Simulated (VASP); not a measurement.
# Si (I4/mmm) in VASP: a series of runs

Runs on Si. Level: PBEsol. Tasks: single point.

All numbers are computed with VASP 6.6.1; they aren't measurements. Logs are shortened: lines on timing, memory, paths and dates and some standing lists are left out, and cuts for length are marked.

### 1 The cell of the first run

Symmetry: I4/mmm, No. 139, tetragonal system. The conventional cell has a = 6.751 Å, b = 6.751 Å, c = 3.960 Å, α = 90.00°, β = 90.00°, γ = 90.00°. Si (site symmetry m2m) is surrounded by 4 Si at 2.40 to 2.41 Å.

This isn't the form of Si at room conditions, which is diamond.

### 2 Single point, PBEsol (strain +0.015 along x and y, +0.030 along z, atoms carried along)

File INCAR:

```
SYSTEM = Si
ALGO = Normal ; EDIFF = 1E-6
ENCUT = 520 ; GGA = PS
ISIF = 2 ; ISMEAR = 0
LASPH = .TRUE. ; LCHARG = .FALSE.
LREAL = .FALSE. ; LWAVE = .FALSE.
NBANDS = 16 ; NELM = 60
PREC = Accurate ; SIGMA = 0.03
```

File KPOINTS:

```
k-points
0
G
  10 10 10
  0 0 0
```

File POSCAR:

```
Si
1.0
   -3.3753259543      3.3753259543      1.9800572298
    3.3753259543     -3.3753259543      1.9800572298
    3.3753259543      3.3753259543     -1.9800572298
Si
4
Direct
    0.1788010600      0.1788010600      0.3576021200
    0.8211989400      0.8211989400      0.6423978800
    0.1788010600      0.8211989400      0.0000000000
    0.8211989400      0.1788010600      0.0000000000
```

Potentials or basis: VASP PAW PBE potentials, release 64 (Si).

Command:

```
cat potpaw_PBE.64/Si/POTCAR > POTCAR
mpirun -np 1 vasp_std > vasp.out
```

OUTCAR:

```text
SYSTEM = Si
   EDIFF = 1E-6
   ENCUT = 520
   GGA = PS
   ISIF = 2
   ISMEAR = 0
   LASPH = .TRUE.
   LREAL = .FALSE.
   NELM = 60
   PREC = Accurate

 ion  position               nearest neighbor table
   1  0.179  0.179  0.358-   2 2.40   2 2.40   3 2.41   4 2.41
   2  0.821  0.821  0.642-   1 2.40   1 2.40   4 2.41   3 2.41
   3  0.179  0.821  0.000-   4 2.40   4 2.40   2 2.41   1 2.41
   4  0.821  0.179  0.000-   3 2.40   3 2.40   2 2.41   1 2.41

  LATTYP: Found a body centered tetragonal cell.
 ALAT       =     6.7506519086
 C/A-ratio  =     0.5866269678

  Lattice vectors:

 A1 = (  -3.3753259543,   3.3753259543,   1.9800572298)
 A2 = (   3.3753259543,  -3.3753259543,   1.9800572298)
 A3 = (   3.3753259543,   3.3753259543,  -1.9800572298)

Analysis of symmetry for initial positions (statically):
=====================================================================
 Subroutine PRICEL returns:
 Original cell was already a primitive cell.

 Routine SETGRP: Setting up the symmetry group for a
 body centered tetragonal supercell.

 Subroutine GETGRP returns: Found 16 space group operations
 (whereof 16 operations were pure point group operations)
 out of a pool of 16 trial point group operations.

The static configuration has the point symmetry D_4h.

Analysis of symmetry for dynamics (positions and initial velocities):
=====================================================================
 Subroutine PRICEL returns:
 Original cell was already a primitive cell.

 Routine SETGRP: Setting up the symmetry group for a
 body centered tetragonal supercell.

 Subroutine GETGRP returns: Found 16 space group operations
 (whereof 16 operations were pure point group operations)
 out of a pool of 16 trial point group operations.

The dynamic configuration has the point symmetry D_4h.

 Subroutine INISYM returns: Found 16 space group operations
 (whereof 16 operations are pure point group operations),
 and found     1 'primitive' translations

----------------------------------------------------------------------------------------

                                     Primitive cell

  volume of cell :      90.2338

  direct lattice vectors                    reciprocal lattice vectors
    -3.375325954  3.375325954  1.980057230     0.000000000  0.148133842  0.252517954
     3.375325954 -3.375325954  1.980057230     0.148133842  0.000000000  0.252517954
     3.375325954  3.375325954 -1.980057230     0.148133842  0.148133842  0.000000000

  length of vectors
     5.167811648  5.167811648  5.167811648     0.292760913  0.292760913  0.209492888

  position of ions in fractional coordinates (direct lattice)
     0.178801060  0.178801060  0.357602120
     0.821198940  0.821198940  0.642397880
     0.178801060  0.821198940  0.000000000
     0.821198940  0.178801060  0.000000000

  ion indices of the primitive-cell ions
   primitive index   ion index
                 1           1
                 2           2
                 3           3
                 4           4

----------------------------------------------------------------------------------------

 KPOINTS: k-points

Automatic generation of k-mesh.
 Grid dimensions read from file:
 generate k-points for:   10   10   10

 Generating k-lattice:

  Cartesian coordinates                     Fractional coordinates (reciprocal lattice)
     0.000000000  0.014813384  0.025251795     0.100000000  0.000000000  0.000000000
     0.014813384  0.000000000  0.025251795     0.000000000  0.100000000  0.000000000
     0.014813384  0.014813384  0.000000000     0.000000000  0.000000000  0.100000000

  Length of vectors
     0.029276091  0.029276091  0.020949289

  Shift w.r.t. Gamma in fractional coordinates (k-lattice)
     0.000000000  0.000000000  0.000000000

 Subroutine IBZKPT returns following result:
 ===========================================

 Found    102 irreducible k-points:

 Following reciprocal coordinates:
            Coordinates               Weight
  0.000000  0.000000  0.000000      1.000000
  0.100000  0.000000 -0.000000      8.000000
  0.200000  0.000000 -0.000000      8.000000
  0.300000  0.000000 -0.000000      8.000000
  0.400000  0.000000 -0.000000      8.000000
  0.500000  0.000000 -0.000000      4.000000
[... 16 lines left out ...]
  0.300000  0.300000 -0.000000      8.000000
  0.400000  0.300000  0.000000     16.000000
 [... further k-points ...]
   k-points           NKPTS =    102   k-points in BZ     NKDIM =    102   number of bands    NBANDS=     16
   number of dos      NEDOS =    301   number of ions     NIONS =      4
   total plane-waves  NPLWV =  64000
   dimension x,y,z NGX =    40 NGY =   40 NGZ =   40
   dimension x,y,z NGXF=    80 NGYF=   80 NGZF=   80
   ions per type =               4
   NGX,Y,Z   is equivalent  to a cutoff of  12.87, 12.87, 12.87 a.u.
   NGXF,Y,Z  is equivalent  to a cutoff of  25.74, 25.74, 25.74 a.u.
 SYSTEM =  Si
   PREC   = accura    normal or accurate (medium, high low for compatibility)
   ISTART =      0    job   : 0-new  1-cont  2-samecut
   ICHARG =      2    charge: 1-file 2-atom 10-const
   ISPIN  =      1    spin polarized calculation?
   LNONCOLLINEAR =      F non collinear calculations
   LSORBIT =      F    spin-orbit coupling
   LASPH  =      T    aspherical Exc in radial PAW
   ENCUT  =  520.0 eV  38.22 Ry    6.18 a.u.   9.61  9.61  9.61*2*pi/ulx,y,z
   NELM   =     60;   NELMIN=  2; NELMDL= -5     # of ELM steps
   EDIFF  = 0.1E-05   stopping-criterion for ELM
   LREAL  =      F    real-space projection
   EDIFFG = 0.1E-04   stopping-criterion for IOM
   NSW    =      0    number of steps for IOM
   IBRION =     -1    ionic relax: 0-MD 1-quasi-New 2-CG
   NFREE  =      0    steps in history (QN), initial steepest desc. (CG)
   ISIF   =      2    stress and relaxation
   ISYM   =      2    0-nonsym 1-usesym 2-fastsym
   POTIM  = 0.5000    time-step for ionic-motion
   TEBEG  =    0.0;   TEEND  =   0.0 temperature during run
   PSTRESS=    0.0 pullay stress
   NELECT =      16.0000    total number of electrons
   NUPDOWN=      -1.0000    fix difference up-down
   EMIN   =  10.00;   EMAX   =-10.00  energy-range for DOS
   EFERMI =   0.00;   METHOD = LEGACY
   ISMEAR =     0;   SIGMA  =   0.03  broadening in eV -4-tet -1-fermi 0-gaus
[... 43 lines left out ...]
      2      -2.7375      2.00000
      3      -0.6024      2.00000
      4      -0.6024      2.00000
      5       1.2710      2.00000
      6       3.3530      2.00000
[... 8 lines left out ...]
     15      10.1777      0.00000
     16      11.3892      0.00000

 k-point     2 :       0.1000    0.0000   -0.0000
  band No.  band energies     occupation
      1      -6.7289      2.00000
      2      -2.7651      2.00000
      3      -0.7511      2.00000
      4      -0.4631      2.00000
      5       1.3522      2.00000
      6       2.7816      2.00000
[... 8 lines left out ...]
     15       9.7675      0.00000
     16      11.9148      0.00000

 k-point     3 :       0.2000    0.0000   -0.0000
  band No.  band energies     occupation
      1      -6.4241      2.00000
      2      -2.7908      2.00000
      3      -1.1812      2.00000
      4      -0.2542      2.00000
      5       1.4614      2.00000
      6       1.8413      2.00000
[... 8 lines left out ...]
     15      10.0498      0.00000
     16      11.3747      0.00000

 k-point     4 :       0.3000    0.0000   -0.0000
  band No.  band energies     occupation
      1      -5.9415      2.00000
      2      -2.7362      2.00000
      3      -1.8877      2.00000
      4      -0.4378      2.00000
      5       1.0885      2.00000
      6       1.5734      2.00000
[... 8 lines left out ...]
     15      10.9702      0.00000
     16      11.0054      0.00000

 k-point     5 :       0.4000    0.0000   -0.0000
  band No.  band energies     occupation
      1      -5.3593      2.00000
      2      -2.7133      2.00000
      3      -2.5978      2.00000
      4      -0.8893      2.00000
      5       0.7895      2.00000
      6       1.5339      2.00000
[... 8 lines left out ...]
     15      10.5471      0.00000
     16      12.0987      0.00000

 k-point     6 :       0.5000    0.0000   -0.0000
  band No.  band energies     occupation
      1      -5.0076      2.00000
      2      -3.1682      2.00000
      3      -2.5030      2.00000
      4      -1.1214      2.00000
      5       0.7141      2.00000
      6       1.5113      2.00000
[... 8 lines left out ...]
     15      10.3710      0.00000
     16      12.3841      0.00000

 k-point     7 :       0.1000    0.1000   -0.0000
  band No.  band energies     occupation
      1      -6.4758      2.00000
      2      -2.6325      2.00000
      3      -0.7489      2.00000
      4      -0.7306      2.00000
      5       1.2870      2.00000
      6       2.0576      2.00000
[... 8 lines left out ...]
     15       9.3816      0.00000
     16      11.9274      0.00000

 k-point     8 :       0.2000    0.1000   -0.0000
  band No.  band energies     occupation
      1      -6.0384      2.00000
      2      -2.5572      2.00000
      3      -1.4329      2.00000
      4      -0.8601      2.00000
      5       1.1124      2.00000
      6       1.6217      2.00000
[... 8 lines left out ...]
     15      10.7563      0.00000
     16      10.9349      0.00000

 k-point     9 :       0.3000    0.1000   -0.0000
  band No.  band energies     occupation
      1      -5.4746      2.00000
      2      -2.6251      2.00000
      3      -2.2304      2.00000
      4      -1.1485      2.00000
      5       0.8426      2.00000
      6       1.5986      2.00000
[... 8 lines left out ...]
     15      10.9557      0.00000
     16      12.2849      0.00000
[... 172 lines left out ...]
 k-point    19 :       0.5000    0.2000   -0.0000
  band No.  band energies     occupation
      1      -5.4995      2.00000
      2      -3.6922      2.00000
      3      -2.1249      2.00000
      4      -0.1504      2.00000
      5       0.8600      2.00000
      6       2.1675      2.00000
[... 8 lines left out ...]
     15      11.1003      0.00000
     16      11.1744      0.00000

 k-point    20 :      -0.4000    0.2000    0.0000
  band No.  band energies     occupation
      1      -6.0291      2.00000
      2      -3.8000      2.00000
      3      -1.4353      2.00000
      4       0.2167      2.00000
      5       1.4871      2.00000
      6       2.2393      2.00000
[... 8 lines left out ...]
     15      10.6649      0.00000
     16      10.9086      0.00000

 k-point    21 :      -0.3000    0.2000   -0.0000
  band No.  band energies     occupation
      1      -6.4194      2.00000
      2      -3.7290      2.00000
      3      -0.8970      2.00000
      4       0.0053      2.00000
      5       2.3888      2.00000
      6       2.4715      2.00000
[... 8 lines left out ...]
     15      10.7530      0.00000
     16      11.0630      0.00000

 k-point    22 :      -0.2000    0.2000    0.0000
  band No.  band energies     occupation
      1      -6.6226      2.00000
      2      -3.4964      2.00000
      3      -0.5064      2.00000
      4      -0.4510      2.00000
      5       2.1626      2.00000
      6       3.1433      2.00000
[... 8 lines left out ...]
     15      10.6145      0.00000
     16      12.1686      0.00000

 k-point    23 :       0.3000    0.3000   -0.0000
  band No.  band energies     occupation
      1      -4.9180      2.00000
      2      -3.5422      2.00000
      3      -2.7635      2.00000
      4      -0.7108      2.00000
      5       0.6154      2.00000
      6       2.1504      2.00000
[... 8 lines left out ...]
     15      11.0757      0.00000
     16      12.2385      0.00000

 k-point    24 :       0.4000    0.3000    0.0000
  band No.  band energies     occupation
      1      -5.2578      2.00000
      2      -4.0824      2.00000
      3      -2.1345      2.00000
      4      -0.1355      2.00000
      5       0.8563      2.00000
      6       2.0324      2.00000
[... 8 lines left out ...]
     15      10.7880      0.00000
     16      11.1682      0.00000

 [... further k-points ...]
[... 5 lines left out ...]
  --------------------------------------------------------------------------------------
  -------------------------------------------------------------------------------------
  Total       -2.1684360     -2.1684360     -3.6208581      0.0000000      0.0000000      0.0000000
  in kB      -38.5024192    -38.5024192    -64.2914052      0.0000000      0.0000000      0.0000000
  external PRESSURE =     -47.0987479 kB  Pullay stress =       0.0000000 kB

 VOLUME and BASIS-vectors are now :
 -----------------------------------------------------------------------------
  energy-cutoff  :      520.00
  volume of cell :       90.23
      direct lattice vectors                 reciprocal lattice vectors
    -3.375325954  3.375325954  1.980057230     0.000000000  0.148133842  0.252517954
     3.375325954 -3.375325954  1.980057230     0.148133842  0.000000000  0.252517954
     3.375325954  3.375325954 -1.980057230     0.148133842  0.148133842  0.000000000

 POSITION                                       TOTAL-FORCE (eV/Angst)
 -----------------------------------------------------------------------------------
      1.20702      1.20702     -0.00000         0.025248      0.025248     -0.000000
      2.16830      2.16830      1.98006        -0.025248     -0.025248      0.000000
      2.16830     -2.16830      1.98006        -0.025248      0.025248      0.000000
     -2.16830      2.16830      1.98006         0.025248     -0.025248      0.000000
 -----------------------------------------------------------------------------------
    total drift:                               -0.000000     -0.000000      0.000000

  FREE ENERGIE OF THE ION-ELECTRON SYSTEM (eV)
  ---------------------------------------------------
  free  energy   TOTEN  =       -22.4542523483 eV

  energy  without entropy=      -22.4542523400  energy(sigma->0) =      -22.45425234
```

Run time: 64 s. Hardware: 1 thread of Intel Xeon Platinum 8559C (Emerald Rapids), shared host; peak memory 0.28 GiB.

What came out:

```yaml
Free_energy: -22.4543 eV
Pressure: -4.7 GPa
Largest_force: 0.036 eV/Å
Band_gap_on_the_k_mesh: 0.18 eV, direct
```

Forces in eV/Å, atoms in the order of the input:
```
Si   0.025  0.025  0.000
Si  -0.025 -0.025  0.000
Si  -0.025  0.025  0.000
Si   0.025 -0.025  0.000
```

Stress tensor (GPa, compression positive):
```
-3.85  0.00  0.00
 0.00 -3.85  0.00
 0.00  0.00 -6.43
```

Levels at points of the mesh, in eV from the valence-band top:
```
           k point  band 5  band 6  band 7  band 8  band 9  band 10  band 11  band 12
(0.00, 0.00, 0.00)   -3.59   -1.50   -1.50   -0.56    1.30     1.38     1.38     2.23
(0.50, 0.00, 0.00)   -4.14   -3.34   -2.29   -1.33    0.84     2.27     2.99     3.45
(0.50, 0.50, 0.00)   -2.68   -2.01   -1.74   -1.63    1.35     1.72     1.87     3.84
(0.50, 0.50, 0.50)   -2.92   -0.26    0.00    0.00    0.18     2.44     3.46     4.01
```

Caveat: the PAW data sets were made with another functional, which shifts forces and pressure a little. A k mesh can miss the band edges.

### 3 Single point, PBEsol (strain +0.030 along x and y, +0.015 along z, atoms carried along)

File INCAR:

```
SYSTEM = Si
  ALGO = Normal
  EDIFF = 1E-6
  ENCUT = 520
  GGA = PS
  ISIF = 2
  ISMEAR = 0
  LASPH = .TRUE.
  LCHARG = .FALSE.
  LREAL = .FALSE.
  LWAVE = .FALSE.
  NBANDS = 16
  NELM = 60
  PREC = Accurate
  SIGMA = 0.03
```

KPOINTS is that of step 2.

File POSCAR:

```
Si
1.0
   -3.4252076187      3.4252076187      1.9512214449
    3.4252076187     -3.4252076187      1.9512214449
    3.4252076187      3.4252076187     -1.9512214449
Si
4
Direct
    0.1788010600      0.1788010600      0.3576021200
    0.8211989400      0.8211989400      0.6423978800
    0.1788010600      0.8211989400      0.0000000000
    0.8211989400      0.1788010600      0.0000000000
```

Potentials or basis: VASP PAW PBE potentials, release 64 (Si).

Command:

```
cat potpaw_PBE.64/Si/POTCAR > POTCAR
mpirun -np 1 vasp_std > vasp.out
```

It took 58 s on 1 thread of Intel Xeon Platinum 8559C (Emerald Rapids), shared host; peak memory 0.28 GiB.

Results (log left out):

```
Free energy            : -22.4155 eV
Pressure               : -5.6 GPa
Largest force          : 0.223 eV/Å
Band gap on the k mesh : 0.33 eV, indirect (least direct gap 0.52 eV)
```

Forces on the atoms (eV/Å):
```
Si  -0.158 -0.158  0.000
Si   0.158  0.158  0.000
Si   0.158 -0.158  0.000
Si  -0.158  0.158  0.000
```

Stress tensor (GPa, compression positive):
```
-6.16  0.00  0.00
 0.00 -6.16  0.00
 0.00  0.00 -4.39
```

Levels at points of the mesh, in eV from the valence-band top:
```tsv
k point	band 6	band 7	band 8	band 9	band 10	band 11
(0.00, 0.00, 0.00)	-1.32	-1.32	-0.44	1.36	1.36	1.60
(0.50, 0.00, 0.00)	-3.24	-2.16	-1.36	0.87	2.16	2.98
(0.50, 0.50, 0.00)	-1.79	-1.77	-1.43	1.62	1.87	1.97
(0.50, 0.50, 0.50)	-0.17	0.00	0.00	0.52	2.37	3.21
```

Caveat: the PAW data sets were made with another functional, which shifts forces and pressure a little. A k mesh can miss the band edges.

### 4 Single point, PBEsol (strain +0.030 along x and y, +0.030 along z, atoms carried along)

File INCAR:

```
SYSTEM = Si
  PREC = Accurate
  ENCUT = 520
  EDIFF = 1E-6
  ISMEAR = 0
  SIGMA = 0.03
  LREAL = .FALSE.
  LASPH = .TRUE.
  NELM = 80
  ALGO = Normal
  ISIF = 2
  LWAVE = .FALSE.
  LCHARG = .FALSE.
  GGA = PS
  NBANDS = 16
```

File KPOINTS:

```
regular mesh
0
G
  10 10 10
  0 0 0
```

File POSCAR:

```
Si
1.0
   -3.4252076187      3.4252076187      1.9800572298
    3.4252076187     -3.4252076187      1.9800572298
    3.4252076187      3.4252076187     -1.9800572298
Si
4
Direct
    0.1788010600      0.1788010600      0.3576021200
    0.8211989400      0.8211989400      0.6423978800
    0.1788010600      0.8211989400      0.0000000000
    0.8211989400      0.1788010600      0.0000000000
```

Command:

```
cat potpaw_PBE.64/Si/POTCAR > POTCAR
mpirun -np 1 vasp_std > vasp.out
```

It took 56 s on 1 thread of Intel Xeon Platinum 8559C (Emerald Rapids), shared host; peak memory 0.28 GiB.

Results (log left out):

```
Free energy            : -22.3683 eV
Pressure               : -6.5 GPa
Largest force          : 0.126 eV/Å
Band gap on the k mesh : 0.35 eV, indirect (least direct gap 0.36 eV)
```

Forces in eV/Å, atoms in the order of the input:
```
Si  -0.089 -0.089  0.000
Si   0.089  0.089  0.000
Si   0.089 -0.089  0.000
Si  -0.089  0.089  0.000
```

Stress tensor (GPa, compression positive):
```
-6.34  0.00  0.00
 0.00 -6.34  0.00
 0.00  0.00 -6.77
```

Levels at points of the mesh, in eV from the valence-band top:
```
           k point  band 4  band 5  band 6  band 7  band 8  band 9  band 10  band 11  band 12  band 13
(0.00, 0.00, 0.00)   -5.37   -3.44   -1.39   -1.39   -0.48    1.33     1.33     1.48     2.26     2.26
(0.50, 0.00, 0.00)   -5.93   -4.00   -3.22   -2.17   -1.32    0.88     2.18     3.00     3.46     3.89
(0.50, 0.50, 0.00)   -4.85   -2.58   -1.85   -1.72   -1.50    1.45     1.84     1.87     3.74     4.19
(0.50, 0.50, 0.50)   -4.58   -2.72   -0.22    0.00    0.00    0.36     2.18     3.30     3.91     4.34
```

Caveat: the PAW data sets were made with another functional, which shifts forces and pressure a little. A k mesh can miss the band edges.

### 5 The runs side by side

```csv
cell,gap on the mesh (eV),pressure (GPa),largest force (eV/Å)
"strain +0.015 along x and y, +0.030 along z, atoms carried along",0.18,-4.7,0.04
"strain +0.030 along x and y, +0.015 along z, atoms carried along",0.33,-5.6,0.22
"strain +0.030 along x and y, +0.030 along z, atoms carried along",0.35,-6.5,0.13
```

Alike in all rows: task single point; level PBEsol; potentials or basis VASP PAW PBE potentials, release 64 (Si); no spin polarisation; k mesh 10 × 10 × 10; cutoff (eV) 520; smearing gaussian 0.03 eV.

Caveats: the PAW data sets were made with another functional, which shifts forces and pressure a little.

Absolute energies hang on the potentials; compare differences alone.
